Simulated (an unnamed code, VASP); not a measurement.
# Cross-check of NiS between VASP and the unnamed code, part 2 of 3

Wanted: the spread between two codes on one cell, functional and k mesh.

VASP 6.6.1 and the unnamed code.

So far. Step 2 (unnamed code: single point, PBEsol, DFT+U): The run ends at a pressure of 6.90 GPa, with forces up to 0.029 eV/Å.

The database entry behind the starting cell differs from later determinations by our own check (about 0.4 % short), so it need not match the best structure at ambient conditions.

In doubt: warnings of the run leave room for a lower electronic state, so energies may not be the lowest and differences between runs may mislead.

### 3. VASP: single point, PBEsol, DFT+U

Level of this step: PBEsol, DFT+U (Ni d 6 eV), spin-polarised from an antiferromagnetic start; plane waves and PAW (Ni, S) (VASP).

The same cell, functional, mesh and smearing now go to VASP, with its own data sets and cutoff.

Lines of VASP's logs that name or quote its potential files are left out.

INCAR reads:

```
SYSTEM = NiS
PREC = Accurate
ENCUT = 350
EDIFF = 1E-06
NELM = 150
ISMEAR = -1
SIGMA = 0.05
LREAL = .FALSE.
ALGO = Normal
GGA = PS
NBANDS = 46
ISPIN = 2
MAGMOM = 2 -2 2 -2 0 0 0 0
LDAU = .TRUE.
LDAUTYPE = 2
LDAUL = 2 -1
LDAUU = 6 0
LDAUJ = 0 0
LDAUPRINT = 1
LASPH = .TRUE.
LMAXMIX = 4
LORBIT = 11
LWAVE = .FALSE.
LCHARG = .TRUE.
KPAR = 4
AMIX = 0.2
BMIX = 1E-04
AMIX_MAG = 0.8
BMIX_MAG = 1E-04
```

POSCAR reads:

```
NiS
1.0
    3.4250000000      0.0000000000      0.0000000000
   -3.4250000000      5.9322740160      0.0000000000
    0.0000000000      0.0000000000      5.3400000000
Ni S
4 4
Direct
    0.0000000000      0.0000000000      0.0000000000
    0.0000000000      0.5000000000      0.0000000000
    0.0000000000      0.0000000000      0.5000000000
    0.0000000000      0.5000000000      0.5000000000
    0.3333333333      0.3333333334      0.2500000000
    0.3333333333      0.8333333333      0.2500000000
    0.6666666667      0.1666666666      0.7500000000
    0.6666666667      0.6666666666      0.7500000000
```

KPOINTS reads:

```
Automatic mesh
0
Gamma
10 5 6
0 0 0
```

The projector-augmented-wave data sets are Ni and S (PBE family, release 64).

The run is started by

```
$ mpirun -np 4 vasp_std
```

Numbers of over 12 decimals in the logs are rounded to 6 here.

Output:

```text
[banner, memory and clock lines left out]
running    4 mpi-ranks, on    1 nodes
 distrk:  each k-point on    1 cores,    4 groups
 distr:  one band on    1 cores,    1 groups

 POSCAR found type information on POSCAR NiS
 POSCAR found :  2 types and       8 ions
|                                                                             |
|               ----> ADVICE to this user running VASP <----                  |
|                                                                             |
|     You enforced a specific xc type in the INCAR file but a different       |
|     [... a line on the potential file left out ...]
|     I HOPE YOU KNOW WHAT YOU ARE DOING!                                     |
|                                                                             |

 LDA part: xc-table for (Slater+PW92), standard interpolation
 POSCAR, INCAR and KPOINTS ok, starting setup
 FFT: planning ... GRIDC
 FFT: planning ... GRID_SOFT
 FFT: planning ... GRID
 WAVECAR not read
 entering main loop
       N       E                     dE             d eps       ncg     rms          rms(c)
DAV:   1     0.455193809317E+03    0.45519E+03   -0.21374E+04 13264   0.121E+03
DAV:   2     0.248570632910E+02   -0.43034E+03   -0.40425E+03 13404   0.313E+02
DAV:   3    -0.292529464287E+02   -0.54110E+02   -0.51266E+02 14638   0.126E+02
DAV:   4    -0.315259149452E+02   -0.22730E+01   -0.22473E+01 16162   0.257E+01
DAV:   5    -0.315902782768E+02   -0.64363E-01   -0.64308E-01 16846   0.447E+00    0.294E+01
DAV:   6    -0.308923362259E+02    0.69794E+00   -0.11402E+01 16356   0.602E+01    0.223E+01
DAV:   7    -0.320930271094E+02   -0.12007E+01   -0.24846E+00 17658   0.180E+01    0.160E+01
DAV:   8    -0.329124531186E+02   -0.81943E+00   -0.66205E-01 22124   0.122E+01    0.108E+01
DAV:   9    -0.332029256668E+02   -0.29047E+00   -0.89762E-01 17990   0.220E+01    0.527E+00
DAV:  10    -0.334733703706E+02   -0.27044E+00   -0.93914E-01 19544   0.149E+01    0.239E+00
DAV:  11    -0.334784909664E+02   -0.51206E-02   -0.42321E-01 15592   0.105E+01    0.112E+00
DAV:  12    -0.334902912801E+02   -0.11800E-01   -0.46010E-02 17210   0.246E+00    0.846E-01
DAV:  13    -0.334995374891E+02   -0.92462E-02   -0.59496E-03 21570   0.949E-01    0.467E-01
DAV:  14    -0.335020126915E+02   -0.24752E-02   -0.65830E-03 19460   0.155E+00    0.128E-01
[...]
DAV:  18    -0.335030082080E+02   -0.29017E-04   -0.79146E-05 18970   0.174E-01    0.263E-02
DAV:  19    -0.335030291081E+02   -0.20900E-04   -0.46831E-05 19018   0.607E-02    0.179E-02
DAV:  20    -0.335030333067E+02   -0.41986E-05   -0.54113E-06 15642   0.230E-02    0.139E-02
DAV:  21    -0.335030407838E+02   -0.74771E-05   -0.47173E-06 17148   0.341E-02    0.103E-02
DAV:  22    -0.335030460628E+02   -0.52790E-05   -0.69437E-06 18286   0.416E-02    0.722E-03
DAV:  23    -0.335030473796E+02   -0.13168E-05   -0.41922E-06 14052   0.164E-02    0.413E-03
DAV:  24    -0.335030486328E+02   -0.12532E-05   -0.44904E-07  8008   0.185E-02    0.419E-03
DAV:  25    -0.335030490386E+02   -0.40583E-06   -0.14477E-06  9570   0.105E-02
   1 F= -.33503049E+02 E0= -.33501999E+02  d E =-.209925E-02  mag=     0.0000
```

From OUTCAR (step 3):

```text
ion  position               nearest neighbor table
   1  0.000  0.000  0.000-   7 2.39   6 2.39   7 2.39   6 2.39   8 2.39   5 2.39   3 2.67   3 2.67

  LATTYP: Found a simple orthorhombic cell.
 ALAT       =     3.4250000000
 B/A-ratio  =     1.5591240876
 C/A-ratio  =     1.7320508076

 Subroutine GETGRP returns: Found  8 space group operations
 (whereof  4 operations were pure point group operations)

The static configuration has the point symmetry C_2h.
 The point group associated with its full space group is D_2h.

 Found     72 irreducible k-points:

   k-points           NKPTS =     72   k-points in BZ     NKDIM =     72   number of bands    NBANDS=     46

   dimension x,y,z NGX =    24 NGY =   42 NGZ =   36
   dimension x,y,z NGXF=    48 NGYF=   84 NGZF=   72

   ENCUT  =  350.0 eV  25.72 Ry    5.07 a.u.   5.22 10.45  8.15*2*pi/ulx,y,z

   NELECT =      64.0000    total number of electrons

 k-points in reciprocal lattice and weights: Automatic mesh
   0.00000000  0.00000000  0.00000000       0.003
   0.10000000  0.00000000  0.00000000       0.013
   0.20000000  0.00000000  0.00000000       0.013
   0.30000000 -0.00000000  0.00000000       0.013
   0.40000000  0.00000000  0.00000000       0.013
   0.50000000  0.00000000  0.00000000       0.003
   0.00000000  0.20000000  0.00000000       0.007
   0.10000000  0.20000000  0.00000000       0.013
   0.20000000  0.20000000  0.00000000       0.013
[...]
0.50000000  0.40000000  0.50000000       0.007
  -0.40000000  0.40000000  0.50000000       0.007

atom =   1  type =  1  l = 2

 onsite density matrix

spin component  1

  0.9784 -0.0000 -0.0000 -0.0208 -0.0000
 -0.0000  0.9957  0.0009 -0.0000 -0.0197
 -0.0000  0.0009  0.9672 -0.0000 -0.0003
 -0.0208 -0.0000 -0.0000  0.9924 -0.0000
 -0.0000 -0.0197 -0.0003 -0.0000  0.9758

spin component  2

  0.7502  0.0000 -0.0000  0.3039  0.0000
  0.0000  0.5374  0.0175  0.0000  0.3286
 -0.0000  0.0175  0.9613 -0.0000 -0.0145
[...]
o =  0.9602  v =  0.8227 -0.0000  0.0000 -0.5684  0.0000  0.0000  0.0000  0.0000  0.0000  0.0000      0.0000  0.0000  0.0000  0.0000  0.0000  0.0000  0.0000  0.0000  0.0000  0.0000
  o =  0.9621  v = -0.0000  0.0807  0.9843  0.0000 -0.1568  0.0000  0.0000  0.0000  0.0000  0.0000      0.0000  0.0000  0.0000  0.0000  0.0000  0.0000  0.0000  0.0000  0.0000  0.0000
  o =  0.9635  v =  0.0000  0.0000  0.0000  0.0000  0.0000  0.8120  0.0000  0.0000 -0.5836 -0.0000      0.0000  0.0000  0.0000  0.0000  0.0000  0.0000  0.0000  0.0000  0.0000  0.0000
  o =  0.9637  v =  0.0000  0.0000  0.0000  0.0000  0.0000  0.0000 -0.5234 -0.0674 -0.0000  0.8494      0.0000  0.0000  0.0000  0.0000  0.0000  0.0000  0.0000  0.0000  0.0000  0.0000
  o =  0.9672  v =  0.0000  0.0000  0.0000  0.0000  0.0000  0.0000 -0.0155  0.9975 -0.0000  0.0696      0.0000  0.0000  0.0000  0.0000  0.0000  0.0000  0.0000  0.0000  0.0000  0.0000
  o =  1.0074  v =  0.0000  0.0000  0.0000  0.0000  0.0000 -0.5836  0.0000 -0.0000 -0.8120  0.0000      0.0000  0.0000  0.0000  0.0000  0.0000  0.0000  0.0000  0.0000  0.0000  0.0000
  o =  1.0078  v =  0.0000  0.0000  0.0000  0.0000  0.0000  0.0000  0.8520 -0.0233  0.0000  0.5231      0.0000  0.0000  0.0000  0.0000  0.0000  0.0000  0.0000  0.0000  0.0000  0.0000

 average (electrostatic) potential at core
       1 -83.4532       2 -83.4532       3 -83.4532       4 -83.4532       5 -83.3656
       6 -83.3656       7 -83.3656       8 -83.3656

 E-fermi :   8.3600

 spin component 1
 k-point     1 :       0.0000    0.0000    0.0000
  band No.  band energies     occupation
    ...
     28       6.7275      1.00000
     29       7.2564      1.00000
     30       7.2620      1.00000
     31       7.8863      0.99992
     32       8.2661      0.86740
     33       8.4428      0.16036
     34       9.1403      0.00000
     35      10.4881      0.00000
     36      11.0146      0.00000
     37      12.1875      0.00000
    ...

 k-point     2 :       0.1000    0.0000    0.0000
  band No.  band energies     occupation
    ...
     28       6.5336      1.00000
     29       6.7078      1.00000
     30       7.1461      1.00000
     31       7.5563      1.00000
     32       7.9725      0.99957
     33       8.6450      0.00333
     34       9.2122      0.00000
     35      10.2882      0.00000
     36      10.6313      0.00000
     37      12.4869      0.00000
    ...

 k-point     3 :       0.2000    0.0000    0.0000
  band No.  band energies     occupation
    ...
     28       6.0878      1.00000
     29       6.4107      1.00000
     30       6.6364      1.00000
     31       7.1194      1.00000
     32       7.4131      1.00000
     33       9.1120      0.00000
     34       9.3814      0.00000
     35       9.7765      0.00000
     36      10.5653      0.00000
     37      11.6931      0.00000
    ...

 k-point     4 :       0.3000   -0.0000    0.0000
  band No.  band energies     occupation
    ...
     28       5.8492      1.00000
     29       6.0671      1.00000
     30       6.1587      1.00000
     31       6.7288      1.00000
     32       7.3665      1.00000
     33       9.2441      0.00000
     34       9.5177      0.00000
     35       9.6121      0.00000
     36      10.6304      0.00000
     37      11.6866      0.00000
    ...

 k-point     5 :       0.4000    0.0000    0.0000
  band No.  band energies     occupation
    ...
     28       5.2847      1.00000
     29       5.9206      1.00000
     30       6.1914      1.00000
     31       6.5595      1.00000
     32       7.4472      1.00000
     33       9.1201      0.00000
     34       9.3984      0.00000
     35       9.8923      0.00000
     36      10.7616      0.00000
     37      12.4836      0.00000
    ...

 k-point     6 :       0.5000    0.0000    0.0000
  band No.  band energies     occupation
    ...
     28       4.9924      1.00000
     29       5.7994      1.00000
     30       6.2296      1.00000
     31       6.5381      1.00000
     32       7.4929      1.00000
     33       9.0356      0.00000
     34       9.3016      0.00000
     35      10.1480      0.00000
     36      10.9514      0.00000
     37      12.4799      0.00000
    ...

  Total        0.9885263      1.8893103      1.9675103      0.0000000      0.0000000      0.0000000
  in kB       14.5974083     27.8991409     29.0539082      0.0000000      0.0000000      0.0000000
  external PRESSURE =      23.8501525 kB  Pullay stress =       0.0000000 kB

  energy-cutoff  :      350.00
  volume of cell :      108.50
      direct lattice vectors                 reciprocal lattice vectors
     3.425000000  0.000000000  0.000000000     0.291970803  0.168569422  0.000000000
    -3.425000000  5.932274016  0.000000000     0.000000000  0.168569422  0.000000000
     0.000000000  0.000000000  5.340000000     0.000000000  0.000000000  0.187265918

 POSITION                                       TOTAL-FORCE (eV/Angst)
 -----------------------------------------------------------------------------------
      0.00000      0.00000      0.00000        -0.000000      0.000000      0.000000
     -1.71250      2.96614      0.00000         0.000000      0.000000      0.000000
      0.00000      0.00000      2.67000        -0.000000      0.000000      0.000000
     -1.71250      2.96614      2.67000         0.000000      0.000000      0.000000
     -0.00000      1.97742      1.33500        -0.000000     -0.062719     -0.000000
     -1.71250      4.94356      1.33500        -0.000000     -0.062719      0.000000
      1.71250      0.98871      4.00500         0.000000      0.062719      0.000000
      0.00000      3.95485      4.00500         0.000000      0.062719     -0.000000
 -----------------------------------------------------------------------------------
    total drift:                               -0.000000      0.000000      0.000000

  FREE ENERGIE OF THE ION-ELECTRON SYSTEM (eV)
  ---------------------------------------------------
  free  energy   TOTEN  =       -33.5030490386 eV

  energy  without entropy=      -33.5009497919  energy(sigma->0) =      -33.50199942

 total charge
# of ion       s       p       d       tot
------------------------------------------
    1        0.388   0.471   8.352   9.212
    2        0.388   0.471   8.352   9.212
    3        0.388   0.471   8.352   9.212
    4        0.388   0.471   8.352   9.212
    5        1.324   2.407   0.000   3.730
    6        1.324   2.407   0.000   3.730
    7        1.324   2.407   0.000   3.730
    8        1.324   2.407   0.000   3.730
--------------------------------------------------
tot          6.849  11.512  33.407  51.768

 magnetization (x)
# of ion       s       p       d       tot
------------------------------------------
    1        0.000   0.002   1.437   1.440
    2       -0.000  -0.002  -1.437  -1.440
    3        0.000   0.002   1.437   1.440
    4       -0.000  -0.002  -1.437  -1.440
    5       -0.008  -0.060   0.000  -0.068
    6        0.008   0.060   0.000   0.068
    7        0.008   0.060   0.000   0.068
    8       -0.008  -0.060   0.000  -0.068
--------------------------------------------------
tot          0.000   0.000  -0.000  -0.000

[... 1 further part left out ...]
```

The run ends at a pressure of 2.39 GPa, with forces up to 0.063 eV/Å.

### 4. Comparison

Known differences besides the PAW data sets themselves: U acts on the PAW sphere in VASP and on atomic orbitals in the unnamed code, so only states and trends compare; the data sets hold 96 valence electrons in the unnamed code (default PAW (the set named soft_2) files) and 64 in VASP; the cutoff is 420 eV in the unnamed code and 350 eV in VASP; the unnamed code makes its cores anew for this functional, VASP keeps those of its PBE data sets; site moments are counted in spheres of each program's own size. Total energies have different zeros and are not compared.

Compared:

| quantity | unnamed code | VASP | difference |
| --- | --- | --- | --- |
| pressure (GPa) | 6.90 | 2.39 | +4.51 |
| gap on the k mesh (eV) | 0.035 | 0.176 | -0.142 |
| moment on Ni1 (μB) | 1.33 | 1.44 | -0.11 |
| moment on Ni2 (μB) | -1.33 | -1.44 | +0.11 |
| moment on Ni3 (μB) | 1.33 | 1.44 | -0.11 |
| moment on Ni4 (μB) | -1.33 | -1.44 | +0.11 |
| moment on S5 (μB) | -0.08 | -0.07 | -0.01 |
| moment on S6 (μB) | 0.08 | 0.07 | +0.01 |
| moment on S7 (μB) | 0.08 | 0.07 | +0.01 |
| moment on S8 (μB) | -0.08 | -0.07 | -0.01 |

Forces (eV/Å; atoms numbered as in POSCAR):

| atom | unnamed code x, y, z | VASP x, y, z |
| --- | --- | --- |
| Ni1 | 0.000, 0.000, 0.000 | 0.000, 0.000, 0.000 |
| Ni2 | 0.000, 0.000, 0.000 | 0.000, 0.000, 0.000 |
| Ni3 | 0.000, 0.000, 0.000 | 0.000, 0.000, 0.000 |
| Ni4 | 0.000, 0.000, 0.000 | 0.000, 0.000, 0.000 |
| S5 | 0.000, -0.029, 0.000 | 0.000, -0.063, 0.000 |
| S6 | 0.000, -0.029, 0.000 | 0.000, -0.063, 0.000 |
| S7 | 0.000, 0.029, 0.000 | 0.000, 0.063, 0.000 |
| S8 | 0.000, 0.029, 0.000 | 0.000, 0.063, 0.000 |

The forces differ by 14 meV/Å r.m.s., which is 54.3 % of the r.m.s. force of 0.03 eV/Å (both taken over all components).

(Part 2 of 3 ends here.)

[Lines on the potential files, build, host, timing and source positions are cut from VASP's logs without a mark.]

[Logs are printed without paths, hosts, clocks, repeated set-up lines and the standing remarks that a program may print on its own settings, such as how far it seeks lower states.]

[Hosts, paths, dates, database ids (printed as entryN), source tags and the programs' standing remarks are cut or masked in the printed files.]
